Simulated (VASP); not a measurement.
# KTiO2F (P4/mmm) in VASP: a series of runs

Runs on KTiO2F. Level: PBEsol+U. Tasks: single point.

Everything below comes from runs of VASP 6.6.1. Logs are shortened: lines on timing, memory, paths and dates and some standing lists are left out, and cuts for length are marked.

## 1. The cell of the first run

The structure is tetragonal, space group P4/mmm (No. 123). Conventional cell: a = 3.876 Å, b = 3.876 Å, c = 4.185 Å, α = 90.00°, β = 90.00°, γ = 90.00°. K (site symmetry 4/mmm) has 4 F at 2.74 Å and 8 O at 2.85 Å and 8 Ti at 3.45 Å within 3.6 Å. Within 2.6 Å of Ti (site symmetry 4/mmm) lie 4 O at 1.94 Å and 2 F at 2.09 Å. O (site symmetry mmm) has 2 Ti at 1.94 Å within 2.6 Å. Within 2.9 Å of F (site symmetry 4/mmm) lie 2 Ti at 2.09 Å and 4 K at 2.74 Å and 8 O at 2.85 Å.

## 2. Single point, PBEsol+U

Contents of INCAR:

```
  ALGO = Normal
  EDIFF = 1E-6
  ENCUT = 520
  GGA = PS
  ISIF = 2
  ISMEAR = -1
  LASPH = True
  LCHARG = False
  LDAU = True
  LDAUJ = 0 0 0 0
  LDAUL = -1 2 -1 -1
  LDAUPRINT = 1
  LDAUTYPE = 2
  LDAUU = 0 1 0 0
  LMAXMIX = 4
  LREAL = False
  LWAVE = False
  NBANDS = 28
  NELM = 150
  PREC = Accurate
  SIGMA = 0.01
```

Contents of KPOINTS:

```
k-points
0
Gamma
  6 6 6
```

Contents of POSCAR:

```
KTiO2F
1.0
    3.8755140000      0.0000000000      0.0000000000
    0.0000000000      3.8755140000      0.0000000000
    0.0000000000      0.0000000000      4.1848040000
K Ti O F
1 1 2 1
Direct
    0.0000000000      0.0000000000      0.0000000000
    0.5000000000      0.5000000000      0.5000000000
    0.5000000000      0.0000000000      0.5000000000
    0.0000000000      0.5000000000      0.5000000000
    0.5000000000      0.5000000000      0.0000000000
```

Potentials or basis: VASP PAW PBE potentials, release 64 (K_sv, Ti_sv, O, F).

Started as:

```sh
$ cat potpaw_PBE.64/K_sv/POTCAR potpaw_PBE.64/Ti_sv/POTCAR potpaw_PBE.64/O/POTCAR potpaw_PBE.64/F/POTCAR > POTCAR
$ mpirun -np 1 vasp_std > vasp.out
```

OUTCAR:

```text
EDIFF = 1E-6
   ENCUT = 520
   GGA = PS
   ISIF = 2
   ISMEAR = -1
   LASPH = True
   LREAL = False
   NELM = 150
   PREC = Accurate

 ion  position               nearest neighbor table
   1  0.000  0.000  0.000-   5 2.74   5 2.74   5 2.74   5 2.74   4 2.85   4 2.85   4 2.85   4 2.85
                             3 2.85   3 2.85   3 2.85   3 2.85
   2  0.500  0.500  0.500-   3 1.94   4 1.94   3 1.94   4 1.94   5 2.09   5 2.09
   3  0.500  0.000  0.500-   2 1.94   2 1.94   1 2.85   1 2.85   1 2.85   1 2.85
   4  0.000  0.500  0.500-   2 1.94   2 1.94   1 2.85   1 2.85   1 2.85   1 2.85
   5  0.500  0.500  0.000-   2 2.09   2 2.09   1 2.74   1 2.74   1 2.74   1 2.74

  LATTYP: Found a simple tetragonal cell.
 ALAT       =     3.8755140000
 C/A-ratio  =     1.0798061883

  Lattice vectors:

 A1 = (   3.8755140000,   0.0000000000,   0.0000000000)
 A2 = (   0.0000000000,   3.8755140000,   0.0000000000)
 A3 = (   0.0000000000,   0.0000000000,   4.1848040000)

Analysis of symmetry for initial positions (statically):
=====================================================================
 Subroutine PRICEL returns:
 Original cell was already a primitive cell.

 Routine SETGRP: Setting up the symmetry group for a
 simple tetragonal supercell.

 Subroutine GETGRP returns: Found 16 space group operations
 (whereof 16 operations were pure point group operations)
 out of a pool of 16 trial point group operations.

The static configuration has the point symmetry D_4h.

Analysis of symmetry for dynamics (positions and initial velocities):
=====================================================================
 Subroutine PRICEL returns:
 Original cell was already a primitive cell.

 Routine SETGRP: Setting up the symmetry group for a
 simple tetragonal supercell.

 Subroutine GETGRP returns: Found 16 space group operations
 (whereof 16 operations were pure point group operations)
 out of a pool of 16 trial point group operations.

The dynamic configuration has the point symmetry D_4h.

 Subroutine INISYM returns: Found 16 space group operations
 (whereof 16 operations are pure point group operations),
 and found     1 'primitive' translations

----------------------------------------------------------------------------------------

                                     Primitive cell

  volume of cell :      62.8541

  direct lattice vectors                    reciprocal lattice vectors
     3.875514000  0.000000000  0.000000000     0.258030290  0.000000000  0.000000000
     0.000000000  3.875514000  0.000000000     0.000000000  0.258030290  0.000000000
     0.000000000  0.000000000  4.184804000     0.000000000  0.000000000  0.238959817

  length of vectors
     3.875514000  3.875514000  4.184804000     0.258030290  0.258030290  0.238959817

  position of ions in fractional coordinates (direct lattice)
     0.000000000  0.000000000  0.000000000
     0.500000000  0.500000000  0.500000000
     0.500000000  0.000000000  0.500000000
     0.000000000  0.500000000  0.500000000
     0.500000000  0.500000000  0.000000000

  ion indices of the primitive-cell ions
   primitive index   ion index
                 1           1
                 2           2
                 3           3
                 4           4
                 5           5

----------------------------------------------------------------------------------------

 KPOINTS: k-points

Automatic generation of k-mesh.
 Grid dimensions read from file:
 generate k-points for:    6    6    6
[... 47 lines left out ...]
   number of dos      NEDOS =    301   number of ions     NIONS =      5
   total plane-waves  NPLWV =  28800
   dimension x,y,z NGX =    30 NGY =   30 NGZ =   32
   dimension x,y,z NGXF=    60 NGYF=   60 NGZF=   64
   ions per type =               1   1   2   1
   NGX,Y,Z   is equivalent  to a cutoff of  12.87, 12.87, 12.71 a.u.
   NGXF,Y,Z  is equivalent  to a cutoff of  25.74, 25.74, 25.42 a.u.
 SYSTEM =  unknown system
   PREC   = accura    normal or accurate (medium, high low for compatibility)
   ISTART =      0    job   : 0-new  1-cont  2-samecut
   ICHARG =      2    charge: 1-file 2-atom 10-const
   ISPIN  =      1    spin polarized calculation?
   LNONCOLLINEAR =      F non collinear calculations
   LSORBIT =      F    spin-orbit coupling
   LASPH  =      T    aspherical Exc in radial PAW
   ENCUT  =  520.0 eV  38.22 Ry    6.18 a.u.   7.21  7.21  7.78*2*pi/ulx,y,z
   NELM   =    150;   NELMIN=  2; NELMDL= -5     # of ELM steps
   EDIFF  = 0.1E-05   stopping-criterion for ELM
   LREAL  =      F    real-space projection
   EDIFFG = 0.1E-04   stopping-criterion for IOM
   NSW    =      0    number of steps for IOM
   IBRION =     -1    ionic relax: 0-MD 1-quasi-New 2-CG
   NFREE  =      0    steps in history (QN), initial steepest desc. (CG)
   ISIF   =      2    stress and relaxation
   ISYM   =      2    0-nonsym 1-usesym 2-fastsym
   POTIM  = 0.5000    time-step for ionic-motion
   TEBEG  =    0.0;   TEEND  =   0.0 temperature during run
   PSTRESS=    0.0 pullay stress
   NELECT =      40.0000    total number of electrons
   NUPDOWN=      -1.0000    fix difference up-down
   EMIN   =  10.00;   EMAX   =-10.00  energy-range for DOS
   EFERMI =   0.00;   METHOD = LEGACY
   ISMEAR =    -1;   SIGMA  =   0.01  broadening in eV -4-tet -1-fermi 0-gaus
   EFERMI_NEDOS =   21; number of points for ismear=-14 and -15
   IALGO  =     38    algorithm
   IMIX   =      4    mixing-type and parameters
     AMIX     =   0.40;   BMIX     =  1.00
     AMIX_MAG =   1.60;   BMIX_MAG =  1.00
  volume/ion in A,a.u.               =      12.57        84.83
  Fermi-wavevector in a.u.,A,eV,Ry     =   1.408154  2.661026 26.978973  1.982899
  Thomas-Fermi vector in A             =   2.530341
   LORBIT       =      0    0 simple, 1 ext, 2 COOP (PROOUT), +10 PAW based schemes
 LDA+U is selected, type is set to LDAUTYPE =  2
   angular momentum for each species LDAUL =    -1    2   -1   -1
   U (eV)           for each species LDAUU =   0.0  1.0  0.0  0.0
   J (eV)           for each species LDAUJ =   0.0  0.0  0.0  0.0
   GGA     = PS    functional components
   LHFCALC =     F    Hartree Fock is set to
   AEXX    =    0.0000 exact exchange contribution
   IVDW    =     0    specifies the selected vdW correction
   LEPSILON=     F    determine dielectric tensor
   LRPA    =     F    only Hartree local field effects (RPA)
 non-spin polarized calculation
  energy-cutoff  :      520.00
  volume of cell :       62.85
 maximum number of plane-waves:      1706
 NGX is ok and might be reduce to    30
   NGX = 15   NGY = 15   NGZ = 15

atom =   2  type =  2  l = 2

 onsite density matrix

spin component  1

  0.1577 -0.0000  0.0000 -0.0000  0.0000
 -0.0000  0.1155  0.0000 -0.0000 -0.0000
  0.0000  0.0000  0.1737 -0.0000  0.0000
 -0.0000 -0.0000 -0.0000  0.1155  0.0000
  0.0000 -0.0000  0.0000  0.0000  0.2861

spin component  2

  0.1577 -0.0000  0.0000 -0.0000  0.0000
 -0.0000  0.1155  0.0000 -0.0000 -0.0000
  0.0000  0.0000  0.1737 -0.0000  0.0000
 -0.0000 -0.0000 -0.0000  0.1155  0.0000
  0.0000 -0.0000  0.0000  0.0000  0.2861

 occupancies and eigenvectors

  o =  0.1155  v =  0.0000  0.3586  0.0000 -0.9335  0.0000  0.0000  0.0000  0.0000  0.0000  0.0000      0.0000  0.0000  0.0000  0.0000  0.0000  0.0000  0.0000  0.0000  0.0000  0.0000
  o =  0.1155  v =  0.0000  0.0000  0.0000  0.0000  0.0000  0.0000  0.3586  0.0000 -0.9335  0.0000      0.0000  0.0000  0.0000  0.0000  0.0000  0.0000  0.0000  0.0000  0.0000  0.0000
  o =  0.1155  v =  0.0000  0.9335  0.0000  0.3586  0.0000  0.0000  0.0000  0.0000  0.0000  0.0000      0.0000  0.0000  0.0000  0.0000  0.0000  0.0000  0.0000  0.0000  0.0000  0.0000
  o =  0.1155  v =  0.0000  0.0000  0.0000  0.0000  0.0000  0.0000  0.9335  0.0000  0.3586  0.0000      0.0000  0.0000  0.0000  0.0000  0.0000  0.0000  0.0000  0.0000  0.0000  0.0000
  o =  0.1577  v =  0.0000  0.0000  0.0000  0.0000  0.0000  1.0000  0.0000  0.0000  0.0000  0.0000      0.0000  0.0000  0.0000  0.0000  0.0000  0.0000  0.0000  0.0000  0.0000  0.0000
  o =  0.1577  v =  1.0000  0.0000  0.0000  0.0000  0.0000  0.0000  0.0000  0.0000  0.0000  0.0000      0.0000  0.0000  0.0000  0.0000  0.0000  0.0000  0.0000  0.0000  0.0000  0.0000
  o =  0.1737  v =  0.0000 -0.0000  1.0000 -0.0000  0.0000  0.0000  0.0000  0.0000  0.0000  0.0000      0.0000  0.0000  0.0000  0.0000  0.0000  0.0000  0.0000  0.0000  0.0000  0.0000
  o =  0.1737  v =  0.0000  0.0000  0.0000  0.0000  0.0000  0.0000 -0.0000  1.0000 -0.0000  0.0000      0.0000  0.0000  0.0000  0.0000  0.0000  0.0000  0.0000  0.0000  0.0000  0.0000
  o =  0.2861  v =  0.0000  0.0000  0.0000  0.0000  0.0000  0.0000  0.0000  0.0000  0.0000 -1.0000      0.0000  0.0000  0.0000  0.0000  0.0000  0.0000  0.0000  0.0000  0.0000  0.0000
  o =  0.2861  v =  0.0000  0.0000  0.0000  0.0000 -1.0000  0.0000  0.0000  0.0000  0.0000  0.0000      0.0000  0.0000  0.0000  0.0000  0.0000  0.0000  0.0000  0.0000  0.0000  0.0000

 number of electron      40.0000011 magnetization

 Free energy of the ion-electron system (eV)
  ---------------------------------------------------
  ext. energy  EPLUGINS =         0.00000000
  ---------------------------------------------------
  free energy    TOTEN  =       -35.40274056 eV

  energy without entropy =      -35.40274056  energy(sigma->0) =      -35.40274056

 E-fermi :   3.3687     XC(G=0): -10.7706

 val. band max:        3.0443177222   @ k =   0.5000   0.5000   0.5000
 cond. band min:       4.0307422520   @ k =   0.0000   0.0000   0.0000
 fundamental gap:      0.9864245297
 Fermi energy:         3.3686724157

 k-point     1 :       0.0000    0.0000    0.0000
  band No.  band energies     occupation
      1     -54.6241      2.00000
      2     -31.1507      2.00000
      3     -30.8267      2.00000
      4     -30.8267      2.00000
      5     -25.1259      2.00000
      6     -20.8117      2.00000
[... 733 lines left out ...]
     27      12.0933      0.00000
     28      13.1254      0.00000

 [... further k-points ...]
[... 5 lines left out ...]
  --------------------------------------------------------------------------------------
  -------------------------------------------------------------------------------------
  Total       -1.5002392     -1.5002392     -1.4768379      0.0000000      0.0000000      0.0000000
  in kB      -38.2417145    -38.2417145    -37.6452055      0.0000000      0.0000000      0.0000000
  external PRESSURE =     -38.0428782 kB  Pullay stress =       0.0000000 kB

 VOLUME and BASIS-vectors are now :
 -----------------------------------------------------------------------------
  energy-cutoff  :      520.00
  volume of cell :       62.85
      direct lattice vectors                 reciprocal lattice vectors
     3.875514000  0.000000000  0.000000000     0.258030290  0.000000000  0.000000000
     0.000000000  3.875514000  0.000000000     0.000000000  0.258030290  0.000000000
     0.000000000  0.000000000  4.184804000     0.000000000  0.000000000  0.238959817

 POSITION                                       TOTAL-FORCE (eV/Angst)
 -----------------------------------------------------------------------------------
      0.00000      0.00000      0.00000         0.000000      0.000000      0.000000
      1.93776      1.93776      2.09240         0.000000      0.000000      0.000000
      1.93776      0.00000      2.09240         0.000000      0.000000      0.000000
      0.00000      1.93776      2.09240         0.000000      0.000000      0.000000
      1.93776      1.93776      0.00000         0.000000      0.000000      0.000000
 -----------------------------------------------------------------------------------
    total drift:                                0.000000      0.000000     -0.000000

  FREE ENERGIE OF THE ION-ELECTRON SYSTEM (eV)
  ---------------------------------------------------
  free  energy   TOTEN  =       -35.4027405582 eV

  energy  without entropy=      -35.4027405582  energy(sigma->0) =      -35.40274056
```

Run time: 76 s. Hardware: 1 thread of Intel Xeon Platinum 8259CL at 2.50GHz (Skylake/Cascade Lake), shared host; peak memory 0.22 GiB.

Results:

```
Free energy            : -35.4027 eV
Pressure               : -3.8 GPa
Band gap on the k mesh : 0.99 eV (least direct gap 1.78 eV)
```

Levels at points of the mesh, in eV from the valence-band top:
```tsv
k point	band 17	band 18	band 19	band 20	band 21	band 22	band 23	band 24
(0.00, 0.00, 0.00)	-1.91	-1.46	-0.79	-0.79	0.99	0.99	1.27	2.09
(0.50, 0.00, 0.00)	-2.57	-2.03	-2.00	-1.95	1.07	2.35	2.99	3.22
(0.50, 0.50, 0.00)	-4.61	-3.16	-3.16	-0.03	2.77	2.99	2.99	3.76
(0.00, 0.00, 0.50)	-2.88	-1.84	-0.87	-0.87	1.32	1.67	1.67	3.50
(0.50, 0.00, 0.50)	-2.27	-2.15	-1.97	-1.70	1.68	3.11	3.22	3.76
(0.50, 0.50, 0.50)	-4.09	-2.15	-2.15	0.00	3.17	3.17	3.85	4.96
```

Eigenvalues of the final occupation matrices:
```tsv
site	spin	trace	eigenvalues
site 2 d	1	0.85	0.12 0.12 0.16 0.17 0.29
site 2 d	2	0.85	0.12 0.12 0.16 0.17 0.29
```

Caveat: the cell stands under tension; the PAW data sets were made with another functional, which shifts forces and pressure a little. A k mesh can miss the band edges.

## 3. Single point, PBEsol+U

Contents of INCAR:

```
SYSTEM = KTiO2F
PREC = Accurate
ENCUT = 520
EDIFF = 1E-7
ISMEAR = -1
SIGMA = 0.01
LREAL = .False.
LASPH = .True.
NELM = 150
ALGO = Normal
ISIF = 2
LWAVE = .False.
LCHARG = .True.
LMAXMIX = 4
LDAU = .True.
LDAUTYPE = 2
LDAUL = -1 2 -1 -1
LDAUU = 0 3 0 0
LDAUJ = 0 0 0 0
LDAUPRINT = 1
GGA = PS
LELF = .True.
LVHAR = .True.
NBANDS = 28
```

Contents of KPOINTS:

```
regular mesh
0
Gamma
  6 6 6
  0 0 0
```

POSCAR is that of step 2.

Potentials or basis: VASP PAW PBE potentials, release 64 (K_sv, Ti_sv, O, F).

Started as:

```sh
$ cat potpaw_PBE.64/K_sv/POTCAR potpaw_PBE.64/Ti_sv/POTCAR potpaw_PBE.64/O/POTCAR potpaw_PBE.64/F/POTCAR > POTCAR
$ mpirun -np 1 vasp_std > vasp.out
```

OUTCAR:

```text
SYSTEM = KTiO2F
   PREC = Accurate
   ENCUT = 520
   EDIFF = 1E-7
   ISMEAR = -1
   LREAL = .False.
   LASPH = .True.
   NELM = 150
   ISIF = 2
   GGA = PS

 ion  position               nearest neighbor table
   1  0.000  0.000  0.000-   5 2.74   5 2.74   5 2.74   5 2.74   4 2.85   4 2.85   4 2.85   4 2.85
                             3 2.85   3 2.85   3 2.85   3 2.85
   2  0.500  0.500  0.500-   3 1.94   4 1.94   3 1.94   4 1.94   5 2.09   5 2.09
   3  0.500  0.000  0.500-   2 1.94   2 1.94   1 2.85   1 2.85   1 2.85   1 2.85
   4  0.000  0.500  0.500-   2 1.94   2 1.94   1 2.85   1 2.85   1 2.85   1 2.85
   5  0.500  0.500  0.000-   2 2.09   2 2.09   1 2.74   1 2.74   1 2.74   1 2.74

  LATTYP: Found a simple tetragonal cell.
 ALAT       =     3.8755140000
 C/A-ratio  =     1.0798061883

  Lattice vectors:

 A1 = (   3.8755140000,   0.0000000000,   0.0000000000)
 A2 = (   0.0000000000,   3.8755140000,   0.0000000000)
 A3 = (   0.0000000000,   0.0000000000,   4.1848040000)

Analysis of symmetry for initial positions (statically):
=====================================================================
 Subroutine PRICEL returns:
 Original cell was already a primitive cell.

[... 208 lines left out ...]
  free energy    TOTEN  =       -34.06005718 eV

  energy without entropy =      -34.06005718  energy(sigma->0) =      -34.06005718

 E-fermi :   3.3496     XC(G=0): -10.7762

 val. band max:        3.1406940802   @ k =   0.5000   0.5000   0.5000
 cond. band min:       4.3576667320   @ k =   0.0000   0.0000   0.0000
 fundamental gap:      1.2169726517
 Fermi energy:         3.3496272551

 k-point     1 :       0.0000    0.0000    0.0000
  band No.  band energies     occupation
      1     -55.0892      2.00000
      2     -31.6068      2.00000
      3     -31.2590      2.00000
      4     -31.2590      2.00000
      5     -25.0629      2.00000
      6     -20.7987      2.00000
[... 733 lines left out ...]
     27      12.1431      0.00000
     28      13.1895      0.00000

 [... further k-points ...]
[... 5 lines left out ...]
  --------------------------------------------------------------------------------------
  -------------------------------------------------------------------------------------
  Total       -0.7512700     -0.7512700     -1.1262592      0.0000000      0.0000000      0.0000000
  in kB      -19.1501818    -19.1501818    -28.7088099      0.0000000      0.0000000      0.0000000
  external PRESSURE =     -22.3363912 kB  Pullay stress =       0.0000000 kB

 VOLUME and BASIS-vectors are now :
 -----------------------------------------------------------------------------
  energy-cutoff  :      520.00
  volume of cell :       62.85
      direct lattice vectors                 reciprocal lattice vectors
     3.875514000  0.000000000  0.000000000     0.258030290  0.000000000  0.000000000
     0.000000000  3.875514000  0.000000000     0.000000000  0.258030290  0.000000000
     0.000000000  0.000000000  4.184804000     0.000000000  0.000000000  0.238959817

 POSITION                                       TOTAL-FORCE (eV/Angst)
 -----------------------------------------------------------------------------------
      0.00000      0.00000      0.00000         0.000000      0.000000      0.000000
      1.93776      1.93776      2.09240         0.000000      0.000000      0.000000
      1.93776      0.00000      2.09240         0.000000      0.000000      0.000000
      0.00000      1.93776      2.09240         0.000000      0.000000      0.000000
      1.93776      1.93776      0.00000         0.000000      0.000000      0.000000
 -----------------------------------------------------------------------------------
    total drift:                                0.000000      0.000000     -0.000000

  FREE ENERGIE OF THE ION-ELECTRON SYSTEM (eV)
  ---------------------------------------------------
  free  energy   TOTEN  =       -34.0600571795 eV

  energy  without entropy=      -34.0600571795  energy(sigma->0) =      -34.06005718
```

Wall time 89 s (1 thread of Intel Xeon Platinum 8259CL at 2.50GHz (Skylake/Cascade Lake), shared host); peak memory 0.22 GiB.

What came out:

| Item | Value |
| --- | --- |
| Free energy | -34.0601 eV |
| Pressure | -2.2 GPa |
| Band gap on the k mesh | 1.22 eV (least direct gap 2.03 eV) |

Stress tensor (GPa, compression positive):
```
-1.92  0.00  0.00
 0.00 -1.92  0.00
 0.00  0.00 -2.87
```

Eigenvalues of the final occupation matrices:
| site | spin | trace | eigenvalues |
| --- | --- | --- | --- |
| site 2 d | 1 | 0.81 | 0.11 0.11 0.15 0.17 0.28 |
| site 2 d | 2 | 0.81 | 0.11 0.11 0.15 0.17 0.28 |

Caveat: the PAW data sets were made with another functional, which shifts forces and pressure a little.

(Part 1 of 2 ends here.)
